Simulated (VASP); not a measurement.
Input of a VASP 6.6.1 run:

INCAR

```
PREC     = Accurate       # precision mode
ENCUT    = 520            # plane-wave cutoff, eV
EDIFF    = 1E-7           # SCF threshold, eV
ISMEAR   = 0              # smearing method
SIGMA    = 0.02           # smearing width, eV
LREAL    = F              # projectors in reciprocal space
LASPH    = T              # aspherical terms in the spheres
NELM     = 100            # most SCF steps
ALGO     = Normal         # electronic algorithm
ISIF     = 2              # what is computed and relaxed
LWAVE    = F              # write WAVECAR
LCHARG   = F              # write CHGCAR
```

KPOINTS

```
regular mesh
0
Gamma
  14 14 14
```

Contents of POSCAR:

```
C                                       
1.0
    0.0000000000      1.7131914319      1.7131914319
    1.7131914319     -0.0000000000      1.7131914319
    1.7131914319      1.7131914319     -0.0000000000
  C             
     2
Direct
     0.0000000000000000    0.0000000000000000    0.0000000000000000
     0.2500000000000000    0.2500000000000000    0.2500000000000000
```

Potentials or basis: VASP PAW LDA potentials, release 64 (C).

Launch:

```bash
$ cat potpaw_LDA.64/C/POTCAR > POTCAR
$ mpirun -np 1 vasp_std > vasp.out
```

(1) Estimate the pressure.

(2) What does it give for the band gap on the k mesh?

Results:

(1) 52.2 GPa.

(2) 4.40 eV, indirect (least direct gap 5.88 eV).

Caveat: the pressure on the cell as given is tens of GPa.

The LDA single point behind this (2 atoms in its input) took 5.6 s of wall time on one MPI rank of AMD EPYC 7R13 (Zen 3). The host was shared with other jobs.
